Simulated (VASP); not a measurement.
# AgI (Fm-3m): band edges, masses and strain, part 4 of 6

Wanted: where the band edges of AgI lie, how heavy the carriers are and how strain moves the gap. The start is a computed cell from the Materials Project.

VASP 6.6.1, plane waves and PAW; the level of theory is named at each step.

So far, least gap on mesh and path (eV): step 3 (bands on a dense mesh, LDA) 0.539; step 5 (bands with spin-orbit coupling, LDA, spin-orbit coupling) 0.288.

## Step 8: Bands on the mesh of the strain series

Level of this step: LDA; plane waves and PAW (Ag, I) (VASP).

The unstrained gap is taken on the mesh of the strained cells, so that mesh errors cancel.

File INCAR:

```
SYSTEM = AgI
PREC = Accurate
ENCUT = 400
EDIFF = 1E-06
NELM = 100
ISMEAR = 0
SIGMA = 0.02
LREAL = .FALSE.
ALGO = Normal
GGA = CA
NBANDS = 21
LASPH = .TRUE.
LORBIT = 11
LWAVE = .FALSE.
LCHARG = .FALSE.
KPAR = 4
ISIF = 2
```

File POSCAR:

```
AgI
1.0
    0.0000000000      3.0845000000      3.0845000000
    3.0845000000      0.0000000000      3.0845000000
    3.0845000000      3.0845000000      0.0000000000
Ag I
1 1
Direct
    0.0000000000      0.0000000000      0.0000000000
    0.5000000000      0.5000000000      0.5000000000
```

File KPOINTS:

```
Automatic mesh
0
Gamma
8 8 8
0 0 0
```

File KPOINTS_OPT:

```
Line mode
16
Line-mode
Reciprocal
  0.00000000   0.00000000   0.00000000 GAMMA
  0.50000000   0.00000000   0.50000000 X

  0.50000000   0.00000000   0.50000000 X
  0.50000000   0.25000000   0.75000000 W

  0.50000000   0.25000000   0.75000000 W
  0.37500000   0.37500000   0.75000000 K

  0.37500000   0.37500000   0.75000000 K
  0.00000000   0.00000000   0.00000000 GAMMA

  0.00000000   0.00000000   0.00000000 GAMMA
  0.50000000   0.50000000   0.50000000 L

  0.50000000   0.50000000   0.50000000 L
  0.62500000   0.25000000   0.62500000 U

  0.62500000   0.25000000   0.62500000 U
  0.50000000   0.25000000   0.75000000 W

  0.50000000   0.25000000   0.75000000 W
  0.50000000   0.50000000   0.50000000 L

  0.50000000   0.50000000   0.50000000 L
  0.37500000   0.37500000   0.75000000 K

  0.62500000   0.25000000   0.62500000 U
  0.50000000   0.00000000   0.50000000 X
```

PAW data sets: Ag and I (LDA family, release 64).

Launch:

```console
$ mpirun -np 4 vasp_std
```

The program printed:

```text
[... set-up lines as in an earlier step ...]
 entering main loop
       N       E                     dE             d eps       ncg     rms          rms(c)
DAV:   1     0.803514020002E+02    0.80351E+02   -0.63885E+03  1242   0.586E+02
DAV:   2    -0.287840636069E+01   -0.83230E+02   -0.76923E+02  1424   0.152E+02
DAV:   3    -0.597201449483E+01   -0.30936E+01   -0.30766E+01  1454   0.290E+01
DAV:   4    -0.601225657391E+01   -0.40242E-01   -0.40237E-01  1476   0.336E+00
DAV:   5    -0.601285410927E+01   -0.59754E-03   -0.59753E-03  1513   0.345E-01    0.499E+00
DAV:   6    -0.591829474802E+01    0.94559E-01   -0.16114E-01  1348   0.522E+00    0.358E+00
DAV:   7    -0.591417703804E+01    0.41177E-02   -0.19864E-02  1433   0.691E-01    0.158E+00
DAV:   8    -0.591265575818E+01    0.15213E-02   -0.16507E-03  1406   0.281E-01    0.198E-01
DAV:   9    -0.591260195449E+01    0.53804E-04   -0.80996E-05  1647   0.102E-01    0.398E-02
DAV:  10    -0.591260339683E+01   -0.14423E-05   -0.11137E-05  1393   0.257E-02    0.110E-02
DAV:  11    -0.591260380088E+01   -0.40405E-06   -0.14600E-06  1400   0.669E-03
   1 F= -.59126038E+01 E0= -.59126038E+01  d E =-.116342E-18
 Start KPOINTS_OPT (optional k-point list driver)
k-point batch [1-29\160]
       N       E                     dE             ncg
DAV:   1     0.266876551735E+04   -0.88090E+04     1258
DAV:   2     0.315099568755E+03   -0.23537E+04     1391
DAV:   3     0.234754532633E+03   -0.80345E+02     1444
DAV:   4     0.233700974348E+03   -0.10536E+01     1602
DAV:   5     0.233686993461E+03   -0.13981E-01     1510
DAV:   6     0.233686600916E+03   -0.39254E-03     1513
DAV:   7     0.233686588917E+03   -0.11999E-04     1398
DAV:   8     0.233686588585E+03   -0.33230E-06     1000
[...]
k-point batch [146-160\160]
       N       E                     dE             ncg
DAV:   1     0.825906688379E+04   -0.65383E+04      654
DAV:   2     0.705564279179E+04   -0.12034E+04      713
DAV:   3     0.701427477788E+04   -0.41368E+02      776
DAV:   4     0.701371474353E+04   -0.56003E+00      840
DAV:   5     0.701370860289E+04   -0.61406E-02      815
DAV:   6     0.701370842938E+04   -0.17351E-03      790
DAV:   7     0.701370842362E+04   -0.57631E-05      752
DAV:   8     0.701370842344E+04   -0.17664E-06      516
```

The job ended after 10 s (4 MPI ranks of Intel Xeon 6975P-C (Granite Rapids), shared host; peak memory 0.62 GiB).

From OUTCAR (step 8):

```text
   k-points           NKPTS =     29   k-points in BZ     NKDIM =     29   number of bands    NBANDS=     21

   NELECT =      18.0000    total number of electrons

 E-fermi :   4.4372

 k-point     1 :       0.0000    0.0000    0.0000
  band No.  band energies     occupation
    ...
      5       1.2005      2.00000
      6       1.2005      2.00000
      7       3.0453      2.00000
      8       3.0453      2.00000
      9       3.0453      2.00000
     10       5.0698      0.00000
     11      12.4441      0.00000
     12      12.4441      0.00000
     13      12.4441      0.00000
     14      13.4723      0.00000
    ...

  Total       -1.9479965     -1.9479965     -1.9479965      0.0000000     -0.0000000      0.0000000
  in kB      -53.1758491    -53.1758491    -53.1758491      0.0000000     -0.0000000      0.0000000
  external PRESSURE =     -53.1758491 kB  Pullay stress =       0.0000000 kB

  FREE ENERGIE OF THE ION-ELECTRON SYSTEM (eV)
  ---------------------------------------------------
  free  energy   TOTEN  =        -5.9126038009 eV

  energy  without entropy=       -5.9126038009  energy(sigma->0) =       -5.91260380

[... 8 parts as in an earlier step ...]

[... 9 further parts left out ...]
```

Numbers from this step:

```yaml
scf_cycles: 11
bands: 21
irreducible_k_points: 29
free_energy_toten: -5.913 eV
fermi_energy: 4.437 eV
pressure: -5.318 GPa
least_gap_on_mesh_and_path: 0.5389 eV
least_direct_gap_on_mesh_and_path: 2.024 eV
valence_top_at_k: 0.5, 0.5, 0.5
```

Electronic bands along the path, in eV, zero at the valence-band top; v1 is the highest filled band, c1 the lowest empty one:

```tsv
point	v4	v3	v2	v1	c1	c2	c3	c4
Γ	-3.12	-1.27	-1.27	-1.27	0.75	8.12	8.12	8.12
0.53 of the way	-3.10	-1.87	-1.67	-1.67	2.48	6.01	6.16	8.10
X	-2.84	-2.69	-2.33	-2.33	0.54	5.56	9.01	9.63
0.47 of the way	-2.77	-2.74	-2.36	-2.04	1.41	5.85	7.90	8.34
W	-2.78	-2.51	-2.51	-1.93	2.94	5.80	6.89	6.89
0.47 of the way	-2.86	-2.57	-2.40	-1.65	2.50	5.97	6.83	7.47
K	-2.87	-2.58	-2.38	-1.25	1.96	5.94	7.71	7.82
0.47 of the way	-2.96	-2.36	-1.71	-0.08	3.93	4.78	5.97	6.35
Γ	-3.12	-1.27	-1.27	-1.27	0.75	8.12	8.12	8.12
0.53 of the way	-3.01	-2.57	-0.52	-0.52	2.96	5.84	6.37	6.37
L	-2.92	-2.59	0.00	0.00	3.25	5.27	5.27	5.66
0.53 of the way	-2.91	-2.61	-1.27	-0.51	3.17	4.88	6.24	7.27
U	-2.87	-2.58	-2.38	-1.25	1.96	5.94	7.71	7.82
0.47 of the way	-2.86	-2.57	-2.39	-1.58	2.40	5.98	6.93	7.55
W	-2.78	-2.51	-2.51	-1.93	2.94	5.80	6.89	6.89
0.47 of the way	-2.91	-2.61	-1.46	-0.82	3.36	4.67	6.67	7.21
L	-2.92	-2.59	0.00	0.00	3.25	5.27	5.27	5.66
0.53 of the way	-2.91	-2.61	-1.27	-0.51	3.17	4.88	6.24	7.27
K	-2.87	-2.58	-2.38	-1.25	1.96	5.94	7.71	7.82
jump to U	-2.87	-2.58	-2.38	-1.25	1.96	5.94	7.71	7.82
0.47 of the way	-2.85	-2.76	-2.36	-1.89	1.07	5.73	8.57	8.86
X	-2.84	-2.69	-2.33	-2.33	0.54	5.56	9.01	9.63
```

Of the projections kept (Ag, I), the largest for each band there; the rest of the weight can lie on other orbitals:

```tsv
point	v4	v3	v2	v1	c1	c2	c3	c4
Γ	Ag 1.00	I 0.96	I 0.96	I 0.96	Ag 0.64	I 0.63	I 0.63	I 0.63
X	Ag 1.00	Ag 0.97	I 0.92	I 0.92	Ag 0.87	Ag 0.57	I 0.78	Ag 0.59
W	Ag 0.97	Ag 0.75	Ag 0.75	Ag 0.77	Ag 0.57	Ag 0.70	I 0.77	I 0.77
K	Ag 1.00	Ag 0.87	Ag 0.85	I 0.53	Ag 0.71	I 0.64	Ag 0.56	I 0.81
Γ	Ag 1.00	I 0.96	I 0.96	I 0.96	Ag 0.64	I 0.63	I 0.63	I 0.63
L	Ag 1.00	Ag 0.94	I 0.57	I 0.57	Ag 0.51	Ag 0.67	Ag 0.67	Ag 0.61
```

The value for the least gap on mesh and path stays at 0.539 eV, as in step 3 (changed since: k-mesh 8×8×8 and points per path segment 16).

## Step 9: Strained cell, atoms relaxed, strain hydrostatic -0.5 %

Strain can move atoms inside the cell where symmetry leaves them free, so a relaxation comes before the gap is read.

Changes to INCAR since step 8:

```diff
@@ -10,3 +10,3 @@
 GGA = CA
-NBANDS = 21
+NBANDS = 15
 LASPH = .TRUE.
@@ -16,2 +16,5 @@
 KPAR = 4
+IBRION = 2
+NSW = 30
 ISIF = 2
+EDIFFG = -0.003
```

File POSCAR:

```
AgI
1.0
    0.0000000000      3.0690775000      3.0690775000
    3.0690775000      0.0000000000      3.0690775000
    3.0690775000      3.0690775000      0.0000000000
Ag I
1 1
Direct
    0.0000000000      0.0000000000      0.0000000000
    0.5000000000      0.5000000000      0.5000000000
```

KPOINTS is that of step 8.

Launch:

```console
$ mpirun -np 4 vasp_std
```

The program printed:

```text
[... set-up lines as in an earlier step ...]
 entering main loop
       N       E                     dE             d eps       ncg     rms          rms(c)
DAV:   1     0.752775017603E+02    0.75278E+02   -0.68931E+03   910   0.825E+02
DAV:   2    -0.344136365290E+01   -0.78719E+02   -0.73543E+02  1010   0.182E+02
DAV:   3    -0.600716980285E+01   -0.25658E+01   -0.25595E+01  1052   0.347E+01
DAV:   4    -0.604078564345E+01   -0.33616E-01   -0.33614E-01  1316   0.396E+00
DAV:   5    -0.604097197296E+01   -0.18633E-03   -0.18633E-03  1122   0.212E-01    0.522E+00
DAV:   6    -0.594476121472E+01    0.96211E-01   -0.27319E-01  1003   0.737E+00    0.380E+00
DAV:   7    -0.594133072094E+01    0.34305E-02   -0.30933E-02   968   0.116E+00    0.158E+00
DAV:   8    -0.593991520247E+01    0.14155E-02   -0.18698E-03  1122   0.419E-01    0.272E-01
DAV:   9    -0.593982644094E+01    0.88762E-04   -0.20000E-04  1052   0.182E-01    0.404E-02
DAV:  10    -0.593982862404E+01   -0.21831E-05   -0.13507E-05  1066   0.384E-02    0.158E-02
DAV:  11    -0.593982985178E+01   -0.12277E-05   -0.30576E-06  1024   0.103E-02    0.665E-03
DAV:  12    -0.593982969819E+01    0.15358E-06   -0.33856E-07   617   0.432E-03
   1 F= -.59398297E+01 E0= -.59398297E+01  d E =-.593983E+01
 curvature:   0.00 expect dE= 0.000E+00 dE for cont linesearch  0.000E+00
 trial: gam= 0.00000 g(F)=  0.937E-61 g(S)=  0.000E+00 ort = 0.000E+00 (trialstep = 0.100E+01)
 search vector abs. value=  0.100E-09
 reached required accuracy - stopping structural energy minimisation
```

Run time: 2.8 s. Hardware: 4 MPI ranks; peak memory 0.53 GiB; 8.8 s of CPU time.

From OUTCAR (step 9):

```text
   ENCUT  =  400.0 eV  29.40 Ry    5.42 a.u.   7.08  7.08  7.08*2*pi/ulx,y,z

   NELECT =      18.0000    total number of electrons

 E-fermi :   4.6486

 k-point     1 :       0.0000    0.0000    0.0000
  band No.  band energies     occupation
    ...
      5       1.3319      2.00000
      6       1.3319      2.00000
      7       3.2005      2.00000
      8       3.2005      2.00000
      9       3.2005      2.00000
     10       5.2792      0.00000
     11      12.6306      0.00000
     12      12.6306      0.00000
     13      12.6306      0.00000
     14      13.6241      0.00000
    ...

  Total       -1.7802600     -1.7802600     -1.7802600     -0.0000000      0.0000000      0.0000000
  in kB      -49.3333338    -49.3333338    -49.3333338     -0.0000000      0.0000000      0.0000000
  external PRESSURE =     -49.3333338 kB  Pullay stress =       0.0000000 kB

 POSITION                                       TOTAL-FORCE (eV/Angst)
 -----------------------------------------------------------------------------------
      0.00000      0.00000      0.00000         0.000000      0.000000      0.000000
      3.06908      3.06908      3.06908        -0.000000     -0.000000     -0.000000
 -----------------------------------------------------------------------------------
    total drift:                                0.000000      0.000000      0.000000

  FREE ENERGIE OF THE ION-ELECTRON SYSTEM (eV)
  ---------------------------------------------------
  free  energy   TOTEN  =        -5.9398296982 eV

  energy  without entropy=       -5.9398296982  energy(sigma->0) =       -5.93982970

[... 5 parts as in an earlier step ...]

[... 12 further parts left out ...]
```

The forces vanish from the start, and no atom moves.

This step gave:

- SCF cycles: 12
- bands: 15
- free energy (TOTEN): -5.940 eV
- Fermi energy: 4.649 eV
- pressure: -4.933 GPa
- valence top at k: 0.5, 0, 0
- gap on the k-mesh: 0.5011 eV
- least direct gap on the k-mesh: 2.079 eV

## Step 10: Bands of the strained cell, strain hydrostatic -0.5 %

The gap is read at the strained, relaxed geometry.

Changes to INCAR since step 9:

```diff
@@ -10,3 +10,3 @@
 GGA = CA
-NBANDS = 15
+NBANDS = 21
 LASPH = .TRUE.
@@ -16,5 +16,2 @@
 KPAR = 4
-IBRION = 2
-NSW = 30
 ISIF = 2
-EDIFFG = -0.003
```

POSCAR is that of step 9.

KPOINTS is that of step 9.

KPOINTS_OPT is that of step 8.

Launch:

```console
$ mpirun -np 4 vasp_std
```

The program printed:

```text
[... set-up lines as in an earlier step ...]
 entering main loop
       N       E                     dE             d eps       ncg     rms          rms(c)
DAV:   1     0.816084833374E+02    0.81608E+02   -0.65154E+03  1258   0.596E+02
DAV:   2    -0.285871275502E+01   -0.84467E+02   -0.78164E+02  1442   0.153E+02
DAV:   3    -0.600105020046E+01   -0.31423E+01   -0.31233E+01  1444   0.296E+01
DAV:   4    -0.604023015400E+01   -0.39180E-01   -0.39173E-01  1499   0.338E+00
DAV:   5    -0.604095440848E+01   -0.72425E-03   -0.72425E-03  1459   0.409E-01    0.520E+00
DAV:   6    -0.594545272079E+01    0.95502E-01   -0.16463E-01  1373   0.527E+00    0.371E+00
DAV:   7    -0.594137637447E+01    0.40763E-02   -0.20020E-02  1423   0.693E-01    0.163E+00
DAV:   8    -0.593987878278E+01    0.14976E-02   -0.15796E-03  1426   0.275E-01    0.194E-01
DAV:   9    -0.593982814507E+01    0.50638E-04   -0.79745E-05  1632   0.101E-01    0.395E-02
DAV:  10    -0.593982936544E+01   -0.12204E-05   -0.10172E-05  1378   0.249E-02    0.107E-02
DAV:  11    -0.593982974777E+01   -0.38232E-06   -0.14209E-06  1362   0.655E-03
   1 F= -.59398297E+01 E0= -.59398297E+01  d E =-.815208E-44
 Start KPOINTS_OPT (optional k-point list driver)
k-point batch [1-29\160]
       N       E                     dE             ncg
DAV:   1     0.275344219803E+04   -0.94390E+04     1258
DAV:   2     0.387161063551E+03   -0.23663E+04     1401
DAV:   3     0.303314502657E+03   -0.83847E+02     1490
DAV:   4     0.302300386385E+03   -0.10141E+01     1507
DAV:   5     0.302284630580E+03   -0.15756E-01     1579
DAV:   6     0.302284187234E+03   -0.44335E-03     1433
DAV:   7     0.302284174257E+03   -0.12977E-04     1489
DAV:   8     0.302284173913E+03   -0.34424E-06      989
[...]
k-point batch [146-160\160]
       N       E                     dE             ncg
DAV:   1     0.855304709994E+04   -0.66535E+04      654
DAV:   2     0.735006942660E+04   -0.12030E+04      710
DAV:   3     0.730928346685E+04   -0.40786E+02      799
DAV:   4     0.730874397128E+04   -0.53950E+00      780
DAV:   5     0.730873330406E+04   -0.10667E-01      830
DAV:   6     0.730873299195E+04   -0.31211E-03      760
DAV:   7     0.730873298211E+04   -0.98399E-05      791
DAV:   8     0.730873298185E+04   -0.26407E-06      519
```

Elapsed: 11 s, on 4 MPI ranks; peak memory 0.62 GiB; 41 s of CPU time.

OUTCAR, selected parts (step 10):

```text
   NELECT =      18.0000    total number of electrons

 E-fermi :   4.7068

 k-point     1 :       0.0000    0.0000    0.0000
  band No.  band energies     occupation
    ...
      5       1.3319      2.00000
      6       1.3319      2.00000
      7       3.2002      2.00000
      8       3.2002      2.00000
      9       3.2002      2.00000
     10       5.2791      0.00000
     11      12.6305      0.00000
     12      12.6305      0.00000
     13      12.6305      0.00000
     14      13.6241      0.00000
    ...

  Total       -1.7765837     -1.7765837     -1.7765837      0.0000000      0.0000000      0.0000000
  in kB      -49.2314589    -49.2314589    -49.2314589      0.0000000      0.0000000      0.0000000
  external PRESSURE =     -49.2314589 kB  Pullay stress =       0.0000000 kB

 POSITION                                       TOTAL-FORCE (eV/Angst)
 -----------------------------------------------------------------------------------
      0.00000      0.00000      0.00000         0.000000     -0.000000      0.000000
      3.06908      3.06908      3.06908        -0.000000      0.000000     -0.000000
 -----------------------------------------------------------------------------------
    total drift:                                0.000000      0.000000      0.000000

  FREE ENERGIE OF THE ION-ELECTRON SYSTEM (eV)
  ---------------------------------------------------
  free  energy   TOTEN  =        -5.9398297478 eV

  energy  without entropy=       -5.9398297478  energy(sigma->0) =       -5.93982975

[... 8 parts as in an earlier step ...]

[... 9 further parts left out ...]
```

This step gave:

* SCF cycles: 11
* bands: 21
* Fermi energy: 4.707 eV
* pressure: -4.923 GPa
* least gap on mesh and path: 0.5011 eV
* least direct gap on mesh and path: 2.079 eV
* valence top at k: 0.5, 0.5, 0.5

Electronic bands along the path, in eV, zero at the valence-band top; v1 is the highest filled band, c1 the lowest empty one:

```tsv
point	v4	v3	v2	v1	c1	c2	c3	c4
Γ	-3.18	-1.31	-1.31	-1.31	0.76	8.12	8.12	8.12
0.53 of the way	-3.16	-1.90	-1.71	-1.71	2.48	6.04	6.13	8.12
X	-2.89	-2.73	-2.40	-2.40	0.50	5.52	9.08	9.69
0.53 of the way	-2.82	-2.77	-2.43	-2.06	1.62	5.92	7.57	8.20
W	-2.82	-2.57	-2.57	-1.98	2.96	5.80	6.89	6.89
0.47 of the way	-2.91	-2.62	-2.45	-1.69	2.50	5.97	6.83	7.49
K	-2.93	-2.63	-2.43	-1.29	1.94	5.94	7.73	7.85
0.47 of the way	-3.01	-2.41	-1.75	-0.08	3.97	4.77	5.95	6.34
Γ	-3.18	-1.31	-1.31	-1.31	0.76	8.12	8.12	8.12
0.53 of the way	-3.07	-2.62	-0.54	-0.54	2.98	5.85	6.36	6.36
L	-2.97	-2.64	0.00	0.00	3.21	5.24	5.24	5.74
0.53 of the way	-2.96	-2.66	-1.31	-0.53	3.15	4.89	6.23	7.30
U	-2.93	-2.63	-2.43	-1.29	1.94	5.94	7.73	7.85
0.53 of the way	-2.91	-2.62	-2.45	-1.69	2.50	5.97	6.83	7.49
W	-2.82	-2.57	-2.57	-1.98	2.96	5.80	6.89	6.89
0.47 of the way	-2.96	-2.66	-1.49	-0.85	3.37	4.65	6.67	7.24
L	-2.97	-2.64	0.00	0.00	3.21	5.24	5.24	5.74
0.47 of the way	-2.97	-2.66	-1.08	-0.42	3.36	4.63	6.02	7.24
K	-2.93	-2.63	-2.43	-1.29	1.94	5.94	7.73	7.85
jump to U	-2.93	-2.63	-2.43	-1.29	1.94	5.94	7.73	7.85
0.53 of the way	-2.90	-2.83	-2.41	-2.03	0.93	5.66	8.72	9.06
X	-2.89	-2.73	-2.40	-2.40	0.50	5.52	9.08	9.69
```

Of the projections kept (Ag, I), the largest for each band there; the rest of the weight can lie on other orbitals:

```tsv
point	v4	v3	v2	v1	c1	c2	c3	c4
Γ	Ag 1.00	I 0.96	I 0.96	I 0.96	Ag 0.64	I 0.62	I 0.62	I 0.62
X	Ag 1.00	Ag 0.97	I 0.91	I 0.91	Ag 0.87	Ag 0.58	I 0.78	Ag 0.59
W	Ag 0.97	Ag 0.76	Ag 0.76	Ag 0.77	Ag 0.56	Ag 0.70	I 0.77	I 0.77
K	Ag 1.00	Ag 0.88	Ag 0.85	I 0.52	Ag 0.71	I 0.64	Ag 0.56	I 0.82
Γ	Ag 1.00	I 0.96	I 0.96	I 0.96	Ag 0.64	I 0.62	I 0.62	I 0.62
L	Ag 1.00	Ag 0.94	I 0.57	I 0.57	Ag 0.50	Ag 0.66	Ag 0.66	Ag 0.61
```

Between step 8 and this run (strain hydrostatic -0.5 %) the value for the least gap on mesh and path moves from 0.539 eV to 0.501 eV.

## Step 11: Strained cell, atoms relaxed, strain hydrostatic 0.5 %

Changes to INCAR since step 10:

```diff
@@ -10,3 +10,3 @@
 GGA = CA
-NBANDS = 21
+NBANDS = 15
 LASPH = .TRUE.
@@ -16,2 +16,5 @@
 KPAR = 4
+IBRION = 2
+NSW = 30
 ISIF = 2
+EDIFFG = -0.003
```

File POSCAR:

```
AgI
1.0
    0.0000000000      3.0999225000      3.0999225000
    3.0999225000      0.0000000000      3.0999225000
    3.0999225000      3.0999225000      0.0000000000
Ag I
1 1
Direct
    0.0000000000      0.0000000000      0.0000000000
    0.5000000000      0.5000000000      0.5000000000
```

KPOINTS is that of step 10.

Launch:

```console
$ mpirun -np 4 vasp_std
```

The program printed:

```text
[... set-up lines as in an earlier step ...]
 entering main loop
       N       E                     dE             d eps       ncg     rms          rms(c)
DAV:   1     0.728456707925E+02    0.72846E+02   -0.68409E+03   926   0.825E+02
DAV:   2    -0.350650507728E+01   -0.76352E+02   -0.71886E+02  1080   0.180E+02
DAV:   3    -0.594972317770E+01   -0.24432E+01   -0.24390E+01  1031   0.334E+01
DAV:   4    -0.598235438312E+01   -0.32631E-01   -0.32630E-01  1315   0.379E+00
[...]
DAV:  10    -0.588300523612E+01   -0.26724E-05   -0.16079E-05  1066   0.419E-02    0.167E-02
DAV:  11    -0.588300656842E+01   -0.13323E-05   -0.32934E-06  1045   0.105E-02    0.644E-03
DAV:  12    -0.588300641002E+01    0.15840E-06   -0.36443E-07   610   0.445E-03
   1 F= -.58830064E+01 E0= -.58830064E+01  d E =-.588301E+01
[...]
reached required accuracy - stopping structural energy minimisation
```

Wall time 3.6 s (4 MPI ranks); peak memory 0.57 GiB; 12 s of CPU time.

Parts of OUTCAR (step 11):

```text
  Total       -2.1129359     -2.1129359     -2.1129359      0.0000000      0.0000000      0.0000000
  in kB      -56.8217241    -56.8217241    -56.8217241      0.0000000      0.0000000      0.0000000
  external PRESSURE =     -56.8217241 kB  Pullay stress =       0.0000000 kB

 POSITION                                       TOTAL-FORCE (eV/Angst)
 -----------------------------------------------------------------------------------
      0.00000      0.00000      0.00000         0.000000      0.000000      0.000000
      3.09992      3.09992      3.09992        -0.000000     -0.000000     -0.000000
 -----------------------------------------------------------------------------------
    total drift:                               -0.000000      0.000000      0.000000

  FREE ENERGIE OF THE ION-ELECTRON SYSTEM (eV)
  ---------------------------------------------------
  free  energy   TOTEN  =        -5.8830064100 eV

  energy  without entropy=       -5.8830064100  energy(sigma->0) =       -5.88300641

[... 2 parts as in an earlier step ...]

[... 2 further parts left out ...]
[key lines of the parts left out:]
E-fermi :   4.2373
```

The forces vanish from the start, and no atom moves.

(Continued in part 5 of 6.)

[Lines on the potential files, build, host, timing and source positions are cut from VASP's logs without a mark.]

[Logs are printed without paths, hosts, clocks, repeated set-up lines and the standing remarks that a program may print on its own settings, such as how far it seeks lower states.]

[Hosts, paths, dates, database ids (printed as entryN), source tags and the programs' standing remarks are cut or masked in the printed files.]

[In band tables of VASP the shares of atoms and orbitals are scaled to a sum of 1 inside the atoms' spheres.]

[Gaps and slopes under strain along one axis are those of the sampled path and mesh points; where strain splits equal valleys, another of them can be the edge.]
